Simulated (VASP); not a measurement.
# Pd (Fm-3m) in VASP: single point with PBEsol

Aim: the single point of Pd with PBEsol.

All numbers are computed with VASP 6.6.1; they aren't measurements. Logs are shortened: lines on timing, memory, paths and dates and some standing lists are left out, and cuts for length are marked.

### 1 The cell of the first run

The structure is cubic, space group Fm-3m (No. 225). The conventional cell has a = 3.893 Å, b = 3.893 Å, c = 3.893 Å, α = 90.00°, β = 90.00°, γ = 90.00°. Within 3.6 Å of Pd (site symmetry m-3m) lie 12 Pd at 2.75 Å.

### 2 Single point, PBEsol, collinear spin

The input, INCAR:

```
ALGO = Normal
EDIFF = 1E-7
ENCUT = 520
GGA = PS
ISIF = 2
ISMEAR = -1
ISPIN = 2
LASPH = True
LCHARG = False
LMAXMIX = 4
LORBIT = 11
LREAL = False
LWAVE = False
MAGMOM = 0.6 -0.6
NBANDS = 21
NELM = 150
PREC = Accurate
SIGMA = 0.1
```

The input, KPOINTS:

```
k-points
0
Gamma
  20 20 10
```

The input, POSCAR:

```
Pd
1.0
    0.0000000000      1.9465000000      1.9465000000
    1.9465000000      0.0000000000      1.9465000000
    3.8930000000      3.8930000000      0.0000000000
Pd
2
Direct
    0.0000000000      0.0000000000      0.0000000000
    0.0000000000      0.0000000000      0.5000000000
```

Potentials or basis: VASP PAW PBE potentials, release 64 (Pd).

Started as:

```sh
$ cat potpaw_PBE.64/Pd/POTCAR > POTCAR
$ mpirun -np 1 vasp_std > vasp.out
```

OUTCAR:

```text
EDIFF = 1E-7
   ENCUT = 520
   GGA = PS
   ISIF = 2
   ISMEAR = -1
   ISPIN = 2
   LASPH = True
   LORBIT = 11
   LREAL = False
   NELM = 150
   PREC = Accurate

 ion  position               nearest neighbor table
   1  0.000  0.000  0.000-   2 2.75   2 2.75   2 2.75   2 2.75   2 2.75   2 2.75
   2  0.000  0.000  0.500-   1 2.75   1 2.75   1 2.75   1 2.75   1 2.75   1 2.75

  LATTYP: Found a trigonal (rhomboedric) cell.
 ALAT       =     4.7679317843
 COS(alpha) =     0.8333333333

  Lattice vectors:

 A1 = (   3.8930000000,   1.9465000000,  -1.9465000000)
 A2 = (   1.9465000000,   1.9465000000,  -3.8930000000)
 A3 = (   1.9465000000,   3.8930000000,  -1.9465000000)

Analysis of symmetry for initial positions (statically):
=====================================================================
 Subroutine PRICEL returns following result:

  LATTYP: Found a face centered cubic cell.
 ALAT       =     3.8930000000
[... 12 lines left out ...]
 Subroutine GETGRP returns: Found 12 space group operations
 (whereof 12 operations were pure point group operations)
 out of a pool of 12 trial point group operations.

The static configuration has the point symmetry D_3d.

Analysis of symmetry for dynamics (positions and initial velocities):
=====================================================================
 Subroutine PRICEL returns following result:

  LATTYP: Found a face centered cubic cell.
 ALAT       =     3.8930000000
[... 12 lines left out ...]
 Subroutine GETGRP returns: Found 12 space group operations
 (whereof 12 operations were pure point group operations)
 out of a pool of 12 trial point group operations.

The dynamic configuration has the point symmetry D_3d.

Analysis of structural, dynamic, and magnetic symmetry:
=====================================================================
 Subroutine PRICEL returns following result:

  LATTYP: Found a face centered cubic cell.
 ALAT       =     3.8930000000
[... 12 lines left out ...]
 Subroutine GETGRP returns: Found 12 space group operations
 (whereof 12 operations were pure point group operations)
 out of a pool of 12 trial point group operations.

The overall configuration has the point symmetry D_3d.

 Subroutine INISYM returns: Found 12 space group operations
 (whereof 12 operations are pure point group operations),
 and found     2 'primitive' translations

----------------------------------------------------------------------------------------

                                     Primitive cell

  volume of cell :      14.7500

  direct lattice vectors                    reciprocal lattice vectors
     0.000000000  1.946500000  1.946500000    -0.256871307  0.256871307  0.256871307
     1.946500000  0.000000000  1.946500000     0.256871307 -0.256871307  0.256871307
     1.946500000  1.946500000  0.000000000     0.256871307  0.256871307 -0.256871307

  length of vectors
     2.752766699  2.752766699  2.752766699     0.444914156  0.444914156  0.444914156

  position of ions in fractional coordinates (direct lattice)
     0.000000000  0.000000000  0.000000000

  ion indices of the primitive-cell ions
   primitive index   ion index
                 1           1

----------------------------------------------------------------------------------------

 KPOINTS: k-points

Automatic generation of k-mesh.
 Grid dimensions read from file:
 generate k-points for:   20   20   10

 Generating k-lattice:

  Cartesian coordinates                     Fractional coordinates (reciprocal lattice)
    -0.012843565  0.012843565  0.012843565     0.050000000  0.000000000  0.000000000
     0.012843565 -0.012843565  0.012843565     0.000000000  0.050000000  0.000000000
     0.012843565  0.012843565 -0.012843565     0.000000000  0.000000000  0.100000000

  Length of vectors
     0.022245708  0.022245708  0.022245708

  Shift w.r.t. Gamma in fractional coordinates (k-lattice)
     0.000000000  0.000000000  0.000000000

 -----------------------------------------------------------------------------
|                                                                             |
|           W    W    AA    RRRRR   N    N  II  N    N   GGGG   !!!           |
|           W    W   A  A   R    R  NN   N  II  NN   N  G    G  !!!           |
|           W    W  A    A  R    R  N N  N  II  N N  N  G       !!!           |
|           W WW W  AAAAAA  RRRRR   N  N N  II  N  N N  G  GGG   !            |
[... 16 lines left out ...]
 Found    396 irreducible k-points:

 Following reciprocal coordinates:
            Coordinates               Weight
  0.000000  0.000000  0.000000      1.000000
  0.050000  0.000000  0.000000      6.000000
  0.100000  0.000000  0.000000      6.000000
  0.150000  0.000000  0.000000      6.000000
  0.200000  0.000000  0.000000      6.000000
  0.250000  0.000000  0.000000      6.000000
[... 16 lines left out ...]
 -0.400000  0.050000  0.000000     12.000000
 -0.350000  0.050000  0.000000     12.000000
 [... further k-points ...]
   k-points           NKPTS =    396   k-points in BZ     NKDIM =    396   number of bands    NBANDS=     21
   number of dos      NEDOS =    301   number of ions     NIONS =      2
   total plane-waves  NPLWV =  16800
   dimension x,y,z NGX =    20 NGY =   20 NGZ =   42
   dimension x,y,z NGXF=    40 NGYF=   40 NGZF=   84
   ions per type =               2
   NGX,Y,Z   is equivalent  to a cutoff of  12.08, 12.08, 12.68 a.u.
   NGXF,Y,Z  is equivalent  to a cutoff of  24.16, 24.16, 25.36 a.u.
 SYSTEM =  unknown system
   PREC   = accura    normal or accurate (medium, high low for compatibility)
   ISTART =      0    job   : 0-new  1-cont  2-samecut
   ICHARG =      2    charge: 1-file 2-atom 10-const
   ISPIN  =      2    spin polarized calculation?
   LNONCOLLINEAR =      F non collinear calculations
   LSORBIT =      F    spin-orbit coupling
   LASPH  =      T    aspherical Exc in radial PAW
   ENCUT  =  520.0 eV  38.22 Ry    6.18 a.u.   5.12  5.12 10.24*2*pi/ulx,y,z
   NELM   =    150;   NELMIN=  2; NELMDL= -5     # of ELM steps
   EDIFF  = 0.1E-06   stopping-criterion for ELM
   LREAL  =      F    real-space projection
   EDIFFG = 0.1E-05   stopping-criterion for IOM
   NSW    =      0    number of steps for IOM
   IBRION =     -1    ionic relax: 0-MD 1-quasi-New 2-CG
   NFREE  =      0    steps in history (QN), initial steepest desc. (CG)
   ISIF   =      2    stress and relaxation
   ISYM   =      2    0-nonsym 1-usesym 2-fastsym
   POTIM  = 0.5000    time-step for ionic-motion
   TEBEG  =    0.0;   TEEND  =   0.0 temperature during run
   PSTRESS=    0.0 pullay stress
   NELECT =      20.0000    total number of electrons
   NUPDOWN=      -1.0000    fix difference up-down
   EMIN   =  10.00;   EMAX   =-10.00  energy-range for DOS
   EFERMI =   0.00;   METHOD = LEGACY
   ISMEAR =    -1;   SIGMA  =   0.10  broadening in eV -4-tet -1-fermi 0-gaus
   EFERMI_NEDOS =   21; number of points for ismear=-14 and -15
   IALGO  =     38    algorithm
   IMIX   =      4    mixing-type and parameters
     AMIX     =   0.40;   BMIX     =  1.00
     AMIX_MAG =   1.60;   BMIX_MAG =  1.00
  volume/ion in A,a.u.               =      14.75        99.54
  Fermi-wavevector in a.u.,A,eV,Ry     =   1.438171  2.717748 28.141404  2.068335
  Thomas-Fermi vector in A             =   2.557167
   LORBIT       =     11    0 simple, 1 ext, 2 COOP (PROOUT), +10 PAW based schemes
   GGA     = PS    functional components
   LHFCALC =     F    Hartree Fock is set to
   AEXX    =    0.0000 exact exchange contribution
   IVDW    =     0    specifies the selected vdW correction
   LEPSILON=     F    determine dielectric tensor
   LRPA    =     F    only Hartree local field effects (RPA)
 spin polarized calculation
  energy-cutoff  :      520.00
  volume of cell :       29.50
 maximum number of plane-waves:       814
   NGX = 11   NGY = 11   NGZ = 21

 number of electron      19.9999999 magnetization      -0.0000000

 number of electron      19.9999999 magnetization       0.0000000

 Free energy of the ion-electron system (eV)
  ---------------------------------------------------
  ext. energy  EPLUGINS =         0.00000000
  ---------------------------------------------------
  free energy    TOTEN  =       -11.98799013 eV

  energy without entropy =      -11.85906688  energy(sigma->0) =      -11.92352850

 E-fermi :   9.6396     XC(G=0): -13.3812

 val. band max:        9.6380591880   @ k =   0.5000   0.4500   0.4000
 cond. band min:       9.6442543222   @ k =  -0.1000   0.3000   0.1000
 fundamental gap:      0.0061951343
 Fermi energy:         9.6396457210

 spin component 1

 k-point     1 :       0.0000    0.0000    0.0000
  band No.  band energies     occupation
      1       2.3804      1.00000
      2       4.2773      1.00000
      3       6.7201      1.00000
      4       6.7201      1.00000
      5       6.7636      1.00000
      6       6.7636      1.00000
[... 565 lines left out ...]
     20      32.3458      0.00000
     21      34.1191      0.00000

 [... further k-points ...]

 spin component 2

 k-point     1 :       0.0000    0.0000    0.0000
  band No.  band energies     occupation
      1       2.3804      1.00000
      2       4.2773      1.00000
      3       6.7201      1.00000
      4       6.7201      1.00000
      5       6.7636      1.00000
      6       6.7636      1.00000
[... 565 lines left out ...]
     20      32.3458      0.00000
     21      34.1191      0.00000

 [... further k-points ...]

------------------------ aborting loop because EDIFF is reached ----------------------------------------

  FORCE on cell =-STRESS in cart. coord.  units (eV):
  Direction    XX          YY          ZZ          XY          YZ          ZX
  --------------------------------------------------------------------------------------
  -------------------------------------------------------------------------------------
  Total       -0.4910482     -0.4910482     -0.4910482     -0.0000094      0.0000094      0.0000094
  in kB      -26.6692913    -26.6692913    -26.6692913     -0.0005087      0.0005087      0.0005087
  external PRESSURE =     -26.6692913 kB  Pullay stress =       0.0000000 kB

 VOLUME and BASIS-vectors are now :
 -----------------------------------------------------------------------------
  energy-cutoff  :      520.00
  volume of cell :       29.50
      direct lattice vectors                 reciprocal lattice vectors
     0.000000000  1.946500000  1.946500000    -0.256871307  0.256871307  0.256871307
     1.946500000  0.000000000  1.946500000     0.256871307 -0.256871307  0.256871307
     3.893000000  3.893000000  0.000000000     0.128435654  0.128435654 -0.128435654

 POSITION                                       TOTAL-FORCE (eV/Angst)
 -----------------------------------------------------------------------------------
      0.00000      0.00000      0.00000         0.000000      0.000000     -0.000000
      1.94650      1.94650      0.00000        -0.000000     -0.000000      0.000000
 -----------------------------------------------------------------------------------
    total drift:                                0.000000      0.000000      0.000000

  FREE ENERGIE OF THE ION-ELECTRON SYSTEM (eV)
  ---------------------------------------------------
  free  energy   TOTEN  =       -11.9879901269 eV

  energy  without entropy=      -11.8590668782  energy(sigma->0) =      -11.92352850

 total charge

# of ion       s       p       d       tot
------------------------------------------
    1        0.484   0.485   8.456   9.424
    2        0.484   0.485   8.456   9.424
--------------------------------------------------
tot          0.967   0.970  16.911  18.849

 magnetization (x)

# of ion       s       p       d       tot
------------------------------------------
    1       -0.000  -0.000   0.000   0.000
    2        0.000   0.000  -0.000  -0.000
--------------------------------------------------
tot          0.000   0.000   0.000   0.000
```

Wall time 4.5 min (1 thread of Intel Xeon Platinum 8559C (Emerald Rapids), shared host); peak memory 0.42 GiB.

Results:

```
Free energy                                           : -11.9880 eV
Pressure                                              : -2.7 GPa
Band gap on the k mesh                                : zero (filled and empty bands overlap)
Net moment                                            : 0.00 μB per cell
Valence electrons inside the program's atomic spheres : Pd 9.42
```

Caveat: the PAW data sets were made with another functional, which shifts forces and pressure a little.
